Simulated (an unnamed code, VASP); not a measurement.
# SrHBrO in two plane-wave programs

Aim: how closely do two programs agree when they are given the same cell, functional and k mesh? The structure shown is the end of the VASP relaxation below.

Method: plane waves, with VASP 6.6.1 beside it; single point at PBE with D3(BJ) and band structure at PBE with D3(BJ), in the unnamed code.

### Step 1. The starting structure

The cell holds 8 atoms: 2 Br, 2 Sr, 2 H and 2 O. Its edges and angles: a = 5.951 Å, b = 5.951 Å, c = 19.650 Å, α = 90.0°, β = 90.0°, γ = 42.8°. It derives from SrHBrO. As first built, before any earlier steps moved the atoms: kind sheets cut from a layered crystal; sheets 1. Vacuum lies along c.

Coordinates:

```xyz
8
Lattice="5.9506 0.0000 0.0000 4.3689 4.0400 0.0000 0.0000 0.0000 19.6503" Properties=species:S:1:pos:R:3
Br    4.6693    1.8280   12.1516
Br    3.6499    1.4289    7.4987
Sr    1.5953    0.6245   11.3855
Sr    6.7239    2.6324    8.2648
H     8.4713    3.3165   10.6727
H    10.1674    3.9805    8.9776
O     7.5705    2.9638   10.5402
O     0.7486    0.2931    9.1101
```

### Step 2. VASP: relaxation, PBE with D3(BJ)

This run makes the geometry at which the two programs are then compared.

Lines of VASP's logs that name or quote its potential files are left out.

Contents of INCAR:

```
SYSTEM = SrHBrO
PREC = Normal
ENCUT = 400
EDIFF = 1E-05
NELM = 120
ISMEAR = 0
SIGMA = 0.05
LREAL = .FALSE.
ALGO = Fast
GGA = PE
IVDW = 12
NBANDS = 32
LORBIT = 11
LWAVE = .FALSE.
LCHARG = .FALSE.
KPAR = 4
IBRION = 1
NSW = 40
ISIF = 2
EDIFFG = -0.03
POTIM = 0.3
MAXMIX = 40
IDIPOL = 3
LDIPOL = .TRUE.
DIPOL = 0.5 0.5 0.5
```

Contents of POSCAR:

```
SrHBrO
1.0
    5.9505773880      0.0000000000      0.0000000000
    4.3689443940      4.0400118980      0.0000000000
    0.0000000000      0.0000000000     19.6503130456
Br Sr H O
2 2 2 2
Direct
    0.4530826439      0.4530826439      0.6183284855
    0.3530763191      0.3530763191      0.3816715145
    0.1544684337      0.1544684337      0.5795678698
    0.6516905293      0.6516905293      0.4204321302
    0.8211092141      0.8211092141      0.5428932408
    0.9850497489      0.9850497489      0.4571067592
    0.7338535701      0.7338535701      0.5362112426
    0.0723053929      0.0723053929      0.4637887574
```

Contents of KPOINTS:

```
Automatic mesh
0
Gamma
6 6 1
0 0 0
```

The projector-augmented-wave data sets are Br, Sr_sv, H and O (PBE family, release 64).

Command:

```bash
$ mpirun -np 4 vasp_std
```

Numbers of over 12 decimals in the logs are rounded to 6 here.

Output:

```text
[banner, memory and clock lines left out]
running    4 mpi-ranks, on    1 nodes
 distrk:  each k-point on    1 cores,    4 groups
 distr:  one band on    1 cores,    1 groups

 POSCAR found type information on POSCAR BrSrH O
 POSCAR found :  4 types and       8 ions
 LDA part: xc-table for (Slater+PW92), standard interpolation
 POSCAR, INCAR and KPOINTS ok, starting setup
 FFT: planning ... GRIDC
 FFT: planning ... GRID_SOFT
 FFT: planning ... GRID
 WAVECAR not read
 entering main loop
       N       E                     dE             d eps       ncg     rms          rms(c)
DAV:   1     0.377729835896E+03    0.37773E+03   -0.17399E+04   960   0.943E+02
DAV:   2     0.155672261707E+02   -0.36216E+03   -0.35033E+03  1168   0.252E+02
DAV:   3    -0.423845514575E+02   -0.57952E+02   -0.57709E+02  1248   0.974E+01
DAV:   4    -0.441914923575E+02   -0.18069E+01   -0.18022E+01  1008   0.195E+01
DAV:   5    -0.443210715150E+02   -0.12958E+00   -0.12956E+00  1440   0.372E+00    0.231E+01
RMM:   6    -0.389227306738E+02    0.53983E+01   -0.20391E+01   832   0.163E+01    0.153E+01
RMM:   7    -0.388563237969E+02    0.66407E-01   -0.36866E+00   930   0.616E+00    0.101E+01
RMM:   8    -0.387699433818E+02    0.86380E-01   -0.77681E-01   905   0.437E+00    0.208E+00
RMM:   9    -0.387855520665E+02   -0.15609E-01   -0.27297E-01  1202   0.169E+00    0.750E-01
RMM:  10    -0.387908122403E+02   -0.52602E-02   -0.63571E-02  1163   0.977E-01    0.494E-01
RMM:  11    -0.387911712806E+02   -0.35904E-03   -0.30517E-02  1233   0.600E-01    0.254E-01
RMM:  12    -0.387923576792E+02   -0.11864E-02   -0.14928E-02  1318   0.371E-01    0.133E-01
RMM:  13    -0.387938910680E+02   -0.15334E-02   -0.87378E-03  1268   0.323E-01    0.874E-02
RMM:  14    -0.387946392006E+02   -0.74813E-03   -0.38078E-03  1283   0.226E-01    0.462E-02
RMM:  15    -0.387954753378E+02   -0.83614E-03   -0.20716E-03  1303   0.154E-01    0.328E-02
RMM:  16    -0.387958251012E+02   -0.34976E-03   -0.11123E-03  1273   0.126E-01    0.272E-02
RMM:  17    -0.387960020172E+02   -0.17692E-03   -0.61662E-04  1250   0.914E-02    0.213E-02
RMM:  18    -0.387960917137E+02   -0.89696E-04   -0.32319E-04  1150   0.624E-02    0.823E-03
WARNING in EDDRMM: call to ZHEGV failed, returncode =   6  3     13
RMM:  19    -0.387962080342E+02   -0.11632E-03   -0.17931E-04  1049   0.473E-02    0.944E-03
RMM:  20    -0.387963049404E+02   -0.96906E-04   -0.10429E-04  1021   0.369E-02    0.204E-03
RMM:  21    -0.387963540339E+02   -0.49094E-04   -0.56151E-05   846   0.269E-02    0.254E-03
RMM:  22    -0.387963722445E+02   -0.18211E-04   -0.31555E-05   726   0.205E-02    0.211E-03
RMM:  23    -0.387963735989E+02   -0.13545E-05   -0.19341E-05   634   0.163E-02
   1 F= -.39661246E+02 E0= -.39661246E+02  d E =-.396612E+02
[...]
2 F= -.39661433E+02 E0= -.39661433E+02  d E =-.187757E-03
[...]
3 F= -.39661568E+02 E0= -.39661568E+02  d E =-.134457E-03
[...]
4 F= -.39661747E+02 E0= -.39661747E+02  d E =-.179501E-03
 BRION: g(F)=  0.134E-03 g(S)=  0.000E+00 retain N=  2 mean eig= 0.77
 eig:   0.774  0.774
 bond charge predicted
       N       E                     dE             d eps       ncg     rms          rms(c)
DAV:   1    -0.387969912359E+02   -0.17156E-03   -0.14407E-01   992   0.197E+00    0.140E-01
RMM:   2    -0.387973217576E+02   -0.33052E-03   -0.38218E-03   835   0.322E-01    0.707E-02
RMM:   3    -0.387973752561E+02   -0.53498E-04   -0.43057E-04   961   0.101E-01    0.585E-02
RMM:   4    -0.387973877159E+02   -0.12460E-04   -0.74015E-05   804   0.344E-02    0.578E-02
RMM:   5    -0.387973938837E+02   -0.61678E-05   -0.17604E-05   578   0.172E-02
   5 F= -.39662300E+02 E0= -.39662300E+02  d E =-.552873E-03
 BRION: g(F)=  0.103E-03 g(S)=  0.000E+00 retain N=  2 mean eig= 3.06
 eig:   3.061  3.061
 reached required accuracy - stopping structural energy minimisation
```

Parts of OUTCAR (step 2):

```text
ion  position               nearest neighbor table
   1  0.453  0.453  0.618-   3 3.20   3 3.20   3 3.40
   2  0.353  0.353  0.382-   4 3.20   4 3.20   4 3.40
   3  0.154  0.154  0.580-   8 2.45   7 2.49   7 2.49   5 2.94   5 2.94   1 3.20   1 3.20   1 3.40
                             4 3.81   4 3.81
   4  0.652  0.652  0.420-   7 2.45   8 2.49   8 2.49   6 2.94   6 2.94   2 3.20   2 3.20   2 3.40
                             3 3.81   3 3.81
   5  0.821  0.821  0.543-   7 0.98   3 2.94   3 2.94
   6  0.985  0.985  0.457-   8 0.98   4 2.94   4 2.94
   7  0.734  0.734  0.536-   5 0.98   4 2.45   3 2.49   3 2.49
   8  0.072  0.072  0.464-   6 0.98   3 2.45   4 2.49   4 2.49

  LATTYP: Found a base centered orthorhombic cell.
 ALAT       =     4.3385780002
 B/A-ratio  =     2.5543295522
 C/A-ratio  =     4.5292058930

 Subroutine GETGRP returns: Found  4 space group operations
 (whereof  2 operations were pure point group operations)

The static configuration has the point symmetry C_1h.
 The point group associated with its full space group is C_2h.

 Found     13 irreducible k-points:

   k-points           NKPTS =     13   k-points in BZ     NKDIM =     13   number of bands    NBANDS=     32

   dimension x,y,z NGX =    30 NGY =   30 NGZ =   96
   dimension x,y,z NGXF=    60 NGYF=   60 NGZF=  192

   ENCUT  =  400.0 eV  29.40 Ry    5.42 a.u.   9.70  9.70 32.04*2*pi/ulx,y,z

   NELECT =      48.0000    total number of electrons

 k-points in reciprocal lattice and weights: Automatic mesh
   0.00000000  0.00000000  0.00000000       0.028
   0.16666667  0.00000000  0.00000000       0.111
   0.33333333  0.00000000  0.00000000       0.111
   0.50000000  0.00000000  0.00000000       0.056
   0.16666667  0.16666667  0.00000000       0.056
   0.33333333  0.16666667  0.00000000       0.111
   0.50000000  0.16666667  0.00000000       0.111
  -0.33333333  0.16666667  0.00000000       0.111
  -0.16666667  0.16666667  0.00000000       0.056
   0.33333333  0.33333333  0.00000000       0.056
   0.50000000  0.33333333  0.00000000       0.111
  -0.33333333  0.33333333  0.00000000       0.056
   0.50000000  0.50000000  0.00000000       0.028

 Edisp (eV)   -0.86492

 dipolmoment           0.000000      0.000000     -0.000002 electrons x Angstroem

 average (electrostatic) potential at core
       1 -67.3599       2 -67.3599       3 -42.8797       4 -42.8797       5 -41.8961
       6 -41.8951       7 -77.4286       8 -77.4287

 E-fermi :  -3.8800

 k-point     1 :       0.0000    0.0000    0.0000
  band No.  band energies     occupation
    ...
     20      -4.8642      2.00000
     21      -4.7461      2.00000
     22      -4.4432      2.00000
     23      -4.3183      2.00000
     24      -4.1305      2.00000
     25      -0.0283      0.00000
     26       0.7139      0.00000
     27       1.8054      0.00000
     28       2.1497      0.00000
     29       2.2299      0.00000
    ...

 k-point     2 :       0.1667    0.0000    0.0000
  band No.  band energies     occupation
    ...
     20      -4.8214      2.00000
     21      -4.6884      2.00000
     22      -4.5549      2.00000
     23      -4.3956      2.00000
     24      -4.3729      2.00000
     25       0.4263      0.00000
     26       0.9990      0.00000
     27       1.9860      0.00000
     28       2.2332      0.00000
     29       2.3777      0.00000
    ...

 k-point     3 :       0.3333    0.0000    0.0000
  band No.  band energies     occupation
    ...
     20      -4.8877      2.00000
     21      -4.8136      2.00000
     22      -4.6946      2.00000
     23      -4.4001      2.00000
     24      -4.3928      2.00000
     25       1.2453      0.00000
     26       1.5211      0.00000
     27       2.1430      0.00000
     28       2.1832      0.00000
     29       2.2360      0.00000
    ...

 Edisp (eV)   -0.86491

  Total      -4.20315    -3.16292    -1.42084    -0.48096    -0.05920    -0.15121
  in kB     -14.25524   -10.72723    -4.81886    -1.63120    -0.20077    -0.51284
  external pressure =       -9.93 kB  Pullay stress =        0.00 kB

  energy-cutoff  :      400.00
  volume of cell :      472.40
      direct lattice vectors                 reciprocal lattice vectors
     5.950577388  0.000000000  0.000000000     0.168050919 -0.181733406  0.000000000
     4.368944394  4.040011898  0.000000000     0.000000000  0.247524024  0.000000000
     0.000000000  0.000000000 19.650313046     0.000000000  0.000000000  0.050889775

 POSITION                                       TOTAL-FORCE (eV/Angst)
 -----------------------------------------------------------------------------------
      4.66929      1.82799     12.15161        -0.025454     -0.009965     -0.000051
      3.64989      1.42890      7.49871         0.025454      0.009965      0.000051
      1.59526      0.62453     11.38548        -0.004597     -0.001800      0.001037
      6.72391      2.63236      8.26483         0.004597      0.001800     -0.001037
      8.47131      3.31645     10.67274        -0.003511     -0.001375      0.024027
     10.16739      3.98045      8.97758         0.003511      0.001375     -0.024027
      7.57054      2.96381     10.54019        -0.016055     -0.006286      0.010489
      0.74864      0.29309      9.11012         0.016055      0.006286     -0.010489
 -----------------------------------------------------------------------------------
    total drift:                                0.000173      0.000068     -0.000070

  FREE ENERGIE OF THE ION-ELECTRON SYSTEM (eV)
  ---------------------------------------------------
  free  energy   TOTEN  =       -39.6623000990 eV

  energy  without entropy=      -39.6623000990  energy(sigma->0) =      -39.66230010

 reached required accuracy - stopping structural energy minimisation

 vacuum level on the upper side and lower side of the slab         2.038         2.037

 total charge
# of ion       s       p       d       tot
------------------------------------------
    1        1.600   3.283   0.002   4.885
    2        1.600   3.283   0.002   4.885
    3        2.004   5.771   0.193   7.968
    4        2.004   5.771   0.193   7.968
    5        0.617   0.116   0.000   0.733
    6        0.617   0.116   0.000   0.733
    7        1.580   3.578   0.000   5.158
    8        1.580   3.578   0.000   5.158
--------------------------------------------------
tot         11.603  25.496   0.389  37.489

[... 3 further parts left out ...]
```

The run keeps the 4 symmetry operations of its start, so it cannot find a distortion of lower symmetry.

### Step 3. The unnamed code: single point, PBE with D3(BJ)

The unnamed code runs on its default PAW (the set named soft_2) files.

The same cell, functional, mesh and smearing now go to the unnamed code, which takes its cutoff from its data sets.

Contents of input.yaml:

```yaml
crystal:
  lattice:
    - [5.95057739, 0.0, 0.0]
    - [4.36894439, 4.0400119, 0.0]
    - [0.0, 0.0, 19.65031305]
  atoms:
    - { symbol: Br, position: [0.45247145, 0.45247145, 0.61839257] }
    - { symbol: Br, position: [0.35368751, 0.35368751, 0.38160743] }
    - { symbol: Sr, position: [0.15458683, 0.15458683, 0.5794046] }
    - { symbol: Sr, position: [0.65157213, 0.65157213, 0.4205954] }
    - { symbol: H, position: [0.8209011, 0.8209011, 0.54313312] }
    - { symbol: H, position: [0.98525786, 0.98525786, 0.45686688] }
    - { symbol: O, position: [0.73361299, 0.73361299, 0.53638813] }
    - { symbol: O, position: [0.07254597, 0.07254597, 0.46361187] }
hamiltonian:
  xc: pbe
  pseudopotentials: { kind: paw }
  dispersion: d3bj
kpoints:
  mp_grid: { grid: [6, 6, 1] }
scf:
  occupations: { method: gaussian, width: 0.05 }
  n_extra_bands: 6
efield:
  axis: 3
  dipole_correction: true
  ramp_width: 0.04
output:
  forces: true
  eigenvalues: true
```

Command:

```bash
$ dft run input.yaml --threads 4 --pin off --max-ram 9216MiB --backend cpu --events-out ev --progress --plain --runs-dir out
```

Output:

```text
scf.n_extra_bands = 6 over 24 filled bands (N_el = 48.0): the run solves 30 bands
Engine: dft, aarch64-unknown-linux-gnu
Pseudopotentials: kind: paw
Pseudopotential: Br, paw, valence charge 7, recommended cutoff 420 eV (normal), Br.paw
Pseudopotential: Sr, paw, valence charge 10, recommended cutoff 420 eV (normal), Sr.paw
Pseudopotential: H, paw, valence charge 1, recommended cutoff 420 eV (normal), H.paw
Pseudopotential: O, paw, valence charge 6, recommended cutoff 420 eV (normal), O.paw
Functional definition: PBE
  parameter kappa = 0.804
  parameter beta = 0.066725
  exchange = pbe_x(kappa = kappa, mu = beta*pi^2/3)
  correlation = pbe_c(beta = beta)
Crystal: 8 atoms, lattice volume = 472.401 Å³
Basis set: ecut = 420 eV, 9249 PW (Γ), exchange–correlation on 80×80×270 points (8 copies of the dense FFT grid, shifted against one another)
Bands: 30, of which v1, the nominal top of the filled ones, is band 24 counted from 1 (23 counted from 0)
Symmetry: 2 space group operations
k-points: 13 of 36 (time reversal used)
Non-local potential: Br, projectors of the file, l = 0: 2, l = 1: 2, l = 2: 2
Non-local potential: Sr, projectors of the file, l = 0: 3, l = 1: 2, l = 2: 2
Non-local potential: H, projectors of the file, l = 0: 2, l = 1: 1
Non-local potential: O, projectors of the file, l = 0: 2, l = 1: 2, l = 2: 1
PAW form: soft (Blöchl's): semilocal exchange-correlation on the pseudo side does not see the compensation charge
PAW one-centre angular grid: Br, 110 points (default); XC on 64 Gauss nodes
PAW one-centre angular grid: Sr, 110 points (default); XC on 64 Gauss nodes
PAW one-centre angular grid: H, 110 points (default); XC on 64 Gauss nodes
PAW one-centre angular grid: O, 110 points (default); XC on 64 Gauss nodes
Initial density: superposition of atomic densities (neutral atoms: chi_scale 0, normalization atom), corrected by the library's trained network
Initial wavefunctions: pseudopotential atomic-orbital guess
Functional: x = pbe(κ = 0.804, μ = 0.219515), c = pbe(β = 0.066725)
SCF iter   1: F=—  HF=-13832.876717 eV  |F-HF|=—  |Δ(HF+E_count)|=         —  Δρ=1.02e-3  dr2=6.37e-3  ethr=1.77e-3  p=0.000 e·Å  D=3.85e-14 V/Å  ΔV_dip=-0.00 eV  dr2_dipole=7.79e-8  V_vac-E_F(+/−)=4.07/4.07 eV  ⟨swp⟩=13.6  Hψ=2866  notcnv=0
efield: sawtooth ramp at fractional position 0.9800 (placed from the atoms, in the widest stretch of the axis that holds none; the zero of the levels goes with the place), width 0.0400; the density the first Hamiltonian is built on has a dipole p = 0.000 e·Å; the dipole correction subtracts the counter field D = 3.85e-14 V/Å, which shifts the + side's vacuum level by -0.00 eV against the − side's; the planar-averaged density in the ramp window peaks in size at 4.3e-6 e/Å³
preconditioner: auto → Resta (q_TF=auto, 1.864 Å⁻¹)  ε∞=1.7  [insulator: Δε(μ)=4.120 eV  Ē_g=13.572 eV  σ=0.050 eV  W_gap=1.00  n_scr=56 (ndim 8)  ℏωp=11.3 eV  f_vac=0.610  D(μ)=0.00/eV (n_scr^D=0)  ε∞_Penn≈1.7  vacuum switching on, ρ_ref=1.3e-2 e/Å³]
SCF iter   2: F=—  HF=-13832.881289 eV  |F-HF|=—  |Δ(HF+E_count)|=   4.57e-3  Δρ=7.76e-4  dr2=2.58e-3  ethr=1.33e-5  p=0.000 e·Å  D=7.74e-5 V/Å  ΔV_dip=-0.00 eV  dr2_dipole=6.22e-8  V_vac-E_F(+/−)=4.09/4.09 eV  ⟨swp⟩=3.1  Hψ=1012  notcnv=0  defer=18
SCF iter   3: F=—  HF=-13832.881120 eV  |F-HF|=—  |Δ(HF+E_count)|=   1.69e-4  Δρ=2.59e-4  dr2=3.46e-4  ethr=5.38e-6  p=0.000 e·Å  D=2.87e-5 V/Å  ΔV_dip=-0.00 eV  dr2_dipole=6.89e-9  V_vac-E_F(+/−)=4.11/4.11 eV  ⟨swp⟩=2.0  Hψ=648  notcnv=0  defer=18
SCF iter   4: F=—  HF=-13832.881509 eV  |F-HF|=—  |Δ(HF+E_count)|=   3.89e-4  Δρ=7.24e-5  dr2=3.64e-5  ethr=7.21e-7  p=-0.000 e·Å  D=-2.42e-5 V/Å  ΔV_dip=0.00 eV  dr2_dipole=7.38e-9  V_vac-E_F(+/−)=4.14/4.14 eV  ⟨swp⟩=2.0  Hψ=689  notcnv=0  defer=18
SCF iter   5: F=—  HF=-13832.881533 eV  |F-HF|=—  |Δ(HF+E_count)|=   2.43e-5  Δρ=3.47e-5  dr2=6.60e-6  ethr=7.58e-8  p=-0.000 e·Å  D=-3.42e-6 V/Å  ΔV_dip=0.00 eV  dr2_dipole=4.42e-11  V_vac-E_F(+/−)=4.15/4.14 eV  ⟨swp⟩=2.2  Hψ=591  notcnv=0  defer=19
SCF iter   6: F=—  HF=-13832.881535 eV  |F-HF|=—  |Δ(HF+E_count)|=   1.81e-6  Δρ=2.18e-5  dr2=1.89e-6  ethr=1.37e-8  p=-0.000 e·Å  D=-4.77e-6 V/Å  ΔV_dip=0.00 eV  dr2_dipole=5.42e-10  V_vac-E_F(+/−)=4.15/4.15 eV  ⟨swp⟩=2.0  Hψ=655  notcnv=0  defer=19
SCF iter   7: F=—  HF=-13832.881535 eV  |F-HF|=—  |Δ(HF+E_count)|=   3.06e-7  Δρ=5.99e-6  dr2=1.32e-7  ethr=3.95e-9  p=0.000 e·Å  D=2.41e-7 V/Å  ΔV_dip=-0.00 eV  dr2_dipole=5.07e-12  V_vac-E_F(+/−)=4.15/4.15 eV  ⟨swp⟩=2.0  Hψ=651  notcnv=0  defer=19
SCF iter   8: F=-13832.881535 eV  HF=-13832.881535 eV  |F-HF|=2.86e-8  |Δ(HF+E_count)|=   5.65e-8  Δρ=1.23e-6  dr2=5.83e-9  ethr=2.08e-10  p=0.000 e·Å  D=3.38e-7 V/Å  ΔV_dip=-0.00 eV  dr2_dipole=1.68e-12  V_vac-E_F(+/−)=4.15/4.15 eV  ⟨swp⟩=14.8  Hψ=2118  notcnv=0
SCF 1 converged in 8 iterations: F = -13832.881535 eV  dr2 = 5.83e-9
  greatest PAW one-centre occupation: 0.987 electrons in one spin orbital (limit 2), on the Sr atom at site 3 (counted from 0), in its partial waves of l = 0
SCF converged after 8 iterations
Free energy (F): -13832.881535 eV
Harris-Foulkes:  -13832.881535 eV  (|F-HF|=2.86e-8)
Internal energy: -13832.881535 eV  (E = F + TS)
E sigma→0 (E₀):  -13832.881535 eV
Fermi energy:    -0.891489 eV
Dipole field:    D = -0.000001 V/Å  (p = -0.000002 e·Å, saw-weighted, corrected)
Work function:   Φ+ = 4.1466 eV   Φ− = 4.1466 eV
Levels:          The Fermi level and band energies are counted from a zero that moves with the ramp; work functions are not
--- Per-component energies (eV) ---
  E_band       = -601.925682
  E_kinetic    = 1135.658865
  E_local      = -16666.337968  (includes V_loc(G=0)·N_el)
  E_nonlocal   = 643.721692
  E_hartree    = 7603.407265
  E_xc         = -1042.310725
  E_vxc        = -743.899080  (∫ρ·V_xc dr)
  E_paw        = -10200.276161  (= ΣΔE_a)
  E_vpaw       = -177.887849  (= ΣTr[D̂ρ^β])
  E_aug_tail   = 0.002512  (compensation charges beyond the density's cutoff)
  E_efield     = 0.000000  (sawtooth field / dipole correction)
  E_vefield    = 0.000000  (∫n·V_field dr)
  E_ewald      = 4694.118012
  E_disp       = -0.865027  (pairwise vdW)
  E_smearing   = -0.000000  (= −TS)
  E_closure    = -0.000000  (closes the sum)
  Σ components = -13832.881535   (vs F -13832.881535, Δ=0.00e0)
--- Forces (eV/Å), atoms counted from 1 ---
  atom   1  Br    -0.01434776    -0.00561703    -0.00331233
  atom   2  Br     0.01434706     0.00561676     0.00331444
  atom   3  Sr    -0.00171092    -0.00066981    -0.04186038
  atom   4  Sr     0.00171047     0.00066963     0.04185758
  atom   5  H     -0.15046691    -0.05890662    -0.00017622
  atom   6  H      0.15048135     0.05891227     0.00017752
  atom   7  O      0.08449327     0.03307845     0.02518862
  atom   8  O     -0.08450000    -0.03308109    -0.02518636
  max |Σ_I F_I| component: 6.57e-6 eV/Å
--- Band table (eV; the first three rows and the last of 13) ---
  k-point 0: bands = [... 20 lower, -3.5563, -3.2564, -3.1305, -2.9462, 1.1632, 1.9002, 3.0294, 3.3466, ... 2 higher]
  k-point 1: bands = [... 20 lower, -3.4995, -3.3666, -3.2099, -3.1863, 1.6165, 2.1847, 3.1957, 3.4495, ... 2 higher]
  k-point 2: bands = [... 20 lower, -3.6264, -3.5071, -3.2138, -3.2056, 2.4346, 2.7091, 3.3414, 3.3794, ... 2 higher]
  k-point 12: bands = [... 20 lower, -3.2395, -3.1874, -3.1735, -3.1448, 2.4639, 2.4796, 2.5929, 3.1465, ... 2 higher]
```

Elapsed: 6.9 s, on 4 threads of Arm Neoverse V1, shared host; peak memory 0.76 GiB.

The column dr2 measures how far the density is from self-consistency, as an energy; F and HF (Harris–Foulkes) agree once it is small.

### Step 4. Differences

Known differences besides the PAW data sets themselves: the cutoff is 420 eV in the unnamed code and 400 eV in VASP (PREC = Normal); VASP leaves aspherical gradient terms in its spheres out (LASPH is not set), the unnamed code keeps them. Total energies have different zeros and are not compared.

Both answers:

```
              quantity  unnamed  VASP  difference
gap on the k mesh (eV)   4.109  4.102      +0.007
```

At this near-relaxed geometry the largest component of a force difference is 147 meV/Å.

(Part 1 of 2 ends here.)

[Lines on the potential files, build, host, timing and source positions are cut from VASP's logs without a mark.]

[Logs are printed without paths, hosts, clocks, repeated set-up lines and the standing remarks that a program may print on its own settings, such as how far it seeks lower states.]

[Hosts, paths, dates, database ids (printed as entryN), source tags and the programs' standing remarks are cut or masked in the printed files.]
